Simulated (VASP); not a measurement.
# Y2Si3Rh (P6_3/mmc) in VASP: further runs, part 2 of 2

VASP 6.6.1. The steps go on from the part before.

## (3) Relaxation of cell and atoms, PBE

This run uses another cell than the first one, of 19.04 Å³/atom, 0.993 times its volume.

INCAR

```
PREC     = Accurate       # precision mode
ENCUT    = 300            # plane-wave cutoff, eV
EDIFF    = 1E-7           # SCF threshold, eV
ISMEAR   = 1              # smearing method
SIGMA    = 0.1            # smearing width, eV
LREAL    = F              # projectors in reciprocal space
LASPH    = T              # aspherical terms in the spheres
NELM     = 80             # most SCF steps
ALGO     = Normal         # electronic algorithm
ISIF     = 3              # what is computed and relaxed
LWAVE    = F              # write WAVECAR
LCHARG   = F              # write CHGCAR
GGA      = PE             # functional
IBRION   = 2              # ionic algorithm
NSW      = 90             # ionic steps
EDIFFG   = -0.005         # ionic threshold
```

KPOINTS

```
regular mesh
0
Gamma
  3 3 3
```

POSCAR

```
Y2Si3Rh                                 
1.0
    8.1650227162     -0.0000000000      0.0000000000
   -4.0825113580      7.0711170947     -0.0000000000
   -0.0000000000     -0.0000000000      7.9156148153
  Y               Si              Rh            
     8    12     4
Direct
     0.0000000000000000    0.0000000000000000    0.7500000000000000
     0.0000000000000000    0.0000000000000000    0.2500000000000000
     0.4912296310973170    0.9824592621946270    0.7500000000000000
     0.0175407378053731    0.5087703689026830    0.7500000000000000
     0.4912296310973170    0.5087703689026830    0.7500000000000000
     0.5087703689026830    0.0175407378053731    0.2500000000000000
     0.9824592621946270    0.4912296310973170    0.2500000000000000
     0.5087703689026830    0.4912296310973170    0.2500000000000000
     0.8328650995049114    0.6657301990098301    0.0000824985335641
     0.3342698009901700    0.1671349004950885    0.0000824985335641
     0.8328650995049114    0.1671349004950886    0.0000824985335641
     0.1671349004950885    0.3342698009901700    0.9999175014664358
     0.6657301990098301    0.8328650995049114    0.9999175014664358
     0.1671349004950885    0.8328650995049114    0.9999175014664358
     0.1671349004950885    0.3342698009901700    0.5000824985335642
     0.6657301990098301    0.8328650995049114    0.5000824985335642
     0.1671349004950885    0.8328650995049114    0.5000824985335642
     0.8328650995049114    0.6657301990098301    0.4999175014664359
     0.3342698009901700    0.1671349004950885    0.4999175014664359
     0.8328650995049114    0.1671349004950886    0.4999175014664359
     0.6666666699999979    0.3333333300000021    0.9668250188873379
     0.3333333300000021    0.6666666699999979    0.0331749811126622
     0.3333333300000021    0.6666666699999979    0.4668250188873378
     0.6666666699999979    0.3333333300000021    0.5331749811126621
```

Potentials or basis: VASP PAW PBE potentials, release 64 (Y_sv, Si, Rh).

On the command line:

```bash
$ cat potpaw_PBE.64/Y_sv/POTCAR potpaw_PBE.64/Si/POTCAR potpaw_PBE.64/Rh/POTCAR > POTCAR
$ mpirun -np 8 vasp_std > vasp.out
```

OUTCAR:

```text
PREC = Accurate
   ENCUT = 300
   EDIFF = 1E-7
   ISMEAR = 1
   LREAL = F
   LASPH = T
   NELM = 80
   ISIF = 3
   GGA = PE
   IBRION = 2
   NSW = 90
   EDIFFG = -0.005

 ion  position               nearest neighbor table
   1  0.000  0.000  0.750-  14 3.08  17 3.08  15 3.08  12 3.08  16 3.08  13 3.08  11 3.08  20 3.08
                            18 3.08   9 3.08  19 3.08  10 3.08   2 3.96   2 3.96   4 4.08   4 4.08
   2  0.000  0.000  0.250-  11 3.08  20 3.08  18 3.08   9 3.08  19 3.08  10 3.08  17 3.08  14 3.08
                            12 3.08  15 3.08  13 3.08  16 3.08   1 3.96   1 3.96   7 4.08   7 4.08
   3  0.491  0.982  0.750-  21 3.02  24 3.02  13 3.03  16 3.03  14 3.03  17 3.03  10 3.13  19 3.13
                            11 3.13  20 3.13  23 3.16  22 3.16   5 3.87   4 3.87   6 3.97   6 3.97
   4  0.018  0.509  0.750-  21 3.02  24 3.02  12 3.03  15 3.03  14 3.03  17 3.03   9 3.13  18 3.13
                            11 3.13  20 3.13  23 3.16  22 3.16   5 3.87   3 3.87   7 3.97   7 3.97
   5  0.491  0.509  0.750-  21 3.02  24 3.02  13 3.03  16 3.03  15 3.03  12 3.03  10 3.13  19 3.13
                            18 3.13   9 3.13  23 3.16  22 3.16   3 3.87   4 3.87   8 3.97   8 3.97
   6  0.509  0.018  0.250-  22 3.02  23 3.02  10 3.03  19 3.03  11 3.03  20 3.03  13 3.13  16 3.13
                            14 3.13  17 3.13  21 3.16  24 3.16   8 3.87   7 3.87   3 3.97   3 3.97
   7  0.982  0.491  0.250-  22 3.02  23 3.02   9 3.03  18 3.03  11 3.03  20 3.03  12 3.13  15 3.13
                            14 3.13  17 3.13  21 3.16  24 3.16   8 3.87   6 3.87   4 3.97   4 3.97
   8  0.509  0.491  0.250-  22 3.02  23 3.02  10 3.03  19 3.03  18 3.03   9 3.03  13 3.13  16 3.13
                            15 3.13  12 3.13  21 3.16  24 3.16   6 3.87   7 3.87   5 3.97   5 3.97
   9  0.833  0.666  0.000-  13 2.36  14 2.36  21 2.37   7 3.03   8 3.03   2 3.08   1 3.08   4 3.13
[... 17 lines left out ...]
  18  0.833  0.666  0.500-  16 2.36  17 2.36  24 2.37   7 3.03   8 3.03   2 3.08   1 3.08   4 3.13
                             5 3.13
  19  0.334  0.167  0.500-  15 2.36  17 2.36  24 2.37   6 3.03   8 3.03   2 3.08   1 3.08   3 3.13
                             5 3.13
  20  0.833  0.167  0.500-  16 2.36  15 2.36  24 2.37   7 3.03   6 3.03   2 3.08   1 3.08   4 3.13
                             3 3.13
  21  0.667  0.333  0.967-  11 2.37   9 2.37  10 2.37   3 3.02   4 3.02   5 3.02   6 3.16   7 3.16
                             8 3.16
  22  0.333  0.667  0.033-  14 2.37  12 2.37  13 2.37   6 3.02   7 3.02   8 3.02   3 3.16   4 3.16
                             5 3.16
  23  0.333  0.667  0.467-  17 2.37  15 2.37  16 2.37   6 3.02   7 3.02   8 3.02   3 3.16   4 3.16
                             5 3.16
  24  0.667  0.333  0.533-  20 2.37  18 2.37  19 2.37   3 3.02   4 3.02   5 3.02   6 3.16   7 3.16
                             8 3.16

  LATTYP: Found a hexagonal cell.
 ALAT       =     8.1650227162
 C/A-ratio  =     0.9694541081

  Lattice vectors:

 A1 = (   8.1650227162,   0.0000000000,   0.0000000000)
 A2 = (  -4.0825113580,   7.0711170947,   0.0000000000)
 A3 = (   0.0000000000,   0.0000000000,   7.9156148153)

Analysis of symmetry for initial positions (statically):
=====================================================================
 Subroutine PRICEL returns:
 Original cell was already a primitive cell.

 Routine SETGRP: Setting up the symmetry group for a
 hexagonal supercell.

 Subroutine GETGRP returns: Found 24 space group operations
[... 201 lines left out ...]
  --------------------------------------------------------------------------------------
  -------------------------------------------------------------------------------------
  Total       -0.0913927     -0.0913927      0.0278810     -0.0000000     -0.0000000      0.0000000
  in kB       -0.3203997     -0.3203997      0.0977437     -0.0000000     -0.0000000      0.0000000
  external PRESSURE =      -0.1810186 kB  Pullay stress =       0.0000000 kB

 VOLUME and BASIS-vectors are now :
 -----------------------------------------------------------------------------
  energy-cutoff  :      300.00
  volume of cell :      457.01
      direct lattice vectors                 reciprocal lattice vectors
     8.165022716  0.000000000  0.000000000     0.122473634  0.070710185  0.000000000
    -4.082511358  7.071117095  0.000000000     0.000000000  0.141420371  0.000000000
     0.000000000  0.000000000  7.915614815     0.000000000  0.000000000  0.126332575

 POSITION                                       TOTAL-FORCE (eV/Angst)
 -----------------------------------------------------------------------------------
      0.00000      0.00000      5.93671        -0.000000      0.000000      0.000000
      0.00000      0.00000      1.97890        -0.000000      0.000000      0.000000
      0.00000      6.94708      5.93671         0.000000      0.001687      0.000000
     -1.93384      3.59757      5.93671        -0.001461     -0.000844      0.000000
      1.93384      3.59757      5.93671         0.001461     -0.000844      0.000000
      4.08251      0.12403      1.97890        -0.000000     -0.001687      0.000000
[... 16 lines left out ...]
     -0.00000      4.71408      3.69521        -0.000000      0.000000     -0.004585
      4.08251      2.35704      4.22041        -0.000000      0.000000      0.004585
 -----------------------------------------------------------------------------------
    total drift:                                0.000019     -0.000011      0.000038

  FREE ENERGIE OF THE ION-ELECTRON SYSTEM (eV)
  ---------------------------------------------------
  free  energy   TOTEN  =      -168.1636378340 eV

  energy  without entropy=     -168.1460592522  energy(sigma->0) =     -168.15777831

--------------------------------------- Ionic step        2  -------------------------------------------

 number of electron     172.0000021 magnetization

 Free energy of the ion-electron system (eV)
  ---------------------------------------------------
  ext. energy  EPLUGINS =         0.00000000
  ---------------------------------------------------
  free energy    TOTEN  =      -168.16366999 eV

  energy without entropy =     -168.14614746  energy(sigma->0) =     -168.15782914

 E-fermi :   6.7408     XC(G=0): -10.8316

 val. band max:        6.6810232483   @ k =   0.3333  -0.0000   0.3333
 cond. band min:       6.7465514190   @ k =   0.3333  -0.0000   0.3333
 fundamental gap:      0.0655281707
 Fermi energy:         6.7408315449

 k-point     1 :       0.0000    0.0000    0.0000
  band No.  band energies     occupation
      1     -35.6103      2.00000
      2     -35.6032      2.00000
      3     -35.6018      2.00000
      4     -35.6018      2.00000
      5     -35.5956      2.00000
      6     -35.5956      2.00000
[... 595 lines left out ...]
     97       8.7732      0.00000
     98       8.9775      0.00000
 [bands above 98 left out]

------------------------ aborting loop because EDIFF is reached ----------------------------------------

  FORCE on cell =-STRESS in cart. coord.  units (eV):
  Direction    XX          YY          ZZ          XY          YZ          ZX
  --------------------------------------------------------------------------------------
  -------------------------------------------------------------------------------------
  Total        0.0896553      0.0896553      0.0648410      0.0000000     -0.0000000     -0.0000000
  in kB        0.3144067      0.3144067      0.2273870      0.0000000     -0.0000000     -0.0000000
  external PRESSURE =       0.2854001 kB  Pullay stress =       0.0000000 kB

 VOLUME and BASIS-vectors are now :
 -----------------------------------------------------------------------------
  energy-cutoff  :      300.00
  volume of cell :      456.87
      direct lattice vectors                 reciprocal lattice vectors
     8.163522724 -0.000000000  0.000000000     0.122496137  0.070723178  0.000000000
    -4.081761362  7.069818064 -0.000000000     0.000000000  0.141446356  0.000000000
     0.000000000 -0.000000000  7.916058437    -0.000000000 -0.000000000  0.126325495

 POSITION                                       TOTAL-FORCE (eV/Angst)
 -----------------------------------------------------------------------------------
      8.16352     -0.00000      5.93704         0.000000     -0.000000      0.000000
      8.16352     -0.00000      1.97901         0.000000     -0.000000      0.000000
      0.00000      6.94589      5.93704         0.000000      0.000243      0.000000
     -1.93356      3.59687      5.93704        -0.000211     -0.000122      0.000000
      1.93356      3.59687      5.93704         0.000211     -0.000122      0.000000
      4.08176      0.12393      1.97901        -0.000000     -0.000243      0.000000
[... 16 lines left out ...]
     -0.00000      4.71321      3.69519         0.000000     -0.000000     -0.004964
      4.08176      2.35661      4.22087         0.000000     -0.000000      0.004964
 -----------------------------------------------------------------------------------
    total drift:                                0.000019     -0.000011      0.000038

  FREE ENERGIE OF THE ION-ELECTRON SYSTEM (eV)
  ---------------------------------------------------
  free  energy   TOTEN  =      -168.1636699882 eV

  energy  without entropy=     -168.1461474555  energy(sigma->0) =     -168.15782914

 reached required accuracy - stopping structural energy minimisation
```

It took 2.8 min on 8 MPI ranks of Intel Xeon Platinum 8259CL at 2.50GHz (Skylake/Cascade Lake), shared host; peak memory 0.17 GiB.

What came out:

```
Free energy                            : -168.1637 eV
Relaxed volume                         : 19.04 Å³/atom
Relaxed cell                           : a = 8.164 Å, b = 8.164 Å, c = 7.916 Å, α = 90.00°, β = 90.00°, γ = 120.00°
Space group after relaxing (to 0.05 Å) : P6_3/mmc (No. 194)
Energy gained by relaxing              : 0.0 meV/atom
Ionic steps                            : 2
Pressure after relaxing                : 0.0 GPa
Largest force after relaxing           : 0.005 eV/Å
Band gap on the k mesh                 : none (metal or under the smearing width)
```

Forces in eV/Å, atoms in the order of the input:
```
Y    0.000  0.000  0.000
Y    0.000  0.000  0.000
Y    0.000  0.000  0.000
Y    0.000  0.000  0.000
Y    0.000  0.000  0.000
Y    0.000  0.000  0.000
Y    0.000  0.000  0.000
Y    0.000  0.000  0.000
Si   0.000 -0.001 -0.002
Si   0.001  0.000 -0.002
Si  -0.001  0.000 -0.002
Si   0.000  0.001  0.002
Si  -0.001  0.000  0.002
Si   0.001  0.000  0.002
Si   0.000  0.001 -0.002
Si  -0.001  0.000 -0.002
Si   0.001  0.000 -0.002
Si   0.000 -0.001  0.002
Si   0.001  0.000  0.002
Si  -0.001  0.000  0.002
Rh   0.000  0.000 -0.005
Rh   0.000  0.000  0.005
Rh   0.000  0.000 -0.005
Rh   0.000  0.000  0.005
```

Final structure:
```
Y Si Rh
1.0
     8.16352    0.00000    0.00000
    -4.08176    7.06982    0.00000
     0.00000    0.00000    7.91606
Y Si Rh
8 12 4
Direct
  0.00000 0.00000 0.75000
  0.00000 0.00000 0.25000
  0.49124 0.98247 0.75000
  0.01753 0.50876 0.75000
  0.49124 0.50876 0.75000
  0.50876 0.01753 0.25000
  0.98247 0.49124 0.25000
  0.50876 0.49124 0.25000
  0.83284 0.66568 0.00006
  0.33432 0.16716 0.00006
  0.83284 0.16716 0.00006
  0.16716 0.33432 0.99994
  0.66568 0.83284 0.99994
  0.16716 0.83284 0.99994
  0.16716 0.33432 0.50006
  0.66568 0.83284 0.50006
  0.16716 0.83284 0.50006
  0.83284 0.66568 0.49994
  0.33432 0.16716 0.49994
  0.83284 0.16716 0.49994
  0.66667 0.33333 0.96680
  0.33333 0.66667 0.03320
  0.33333 0.66667 0.46680
  0.66667 0.33333 0.53320
```

Levels at points of the mesh, in eV from the Fermi level:
| k point | band 81 | band 82 | band 83 | band 84 | band 85 | band 86 | band 87 | band 88 | band 89 | band 90 |
| --- | --- | --- | --- | --- | --- | --- | --- | --- | --- | --- |
| (0.00, 0.00, 0.00) | -0.99 | -0.67 | -0.65 | -0.43 | -0.43 | 0.34 | 0.34 | 0.86 | 0.86 | 0.92 |

Caveat: the cutoff is under 1.25 times the usual one of these potentials, so pressure, stress and relaxed cells hold a basis-set (Pulay) error.
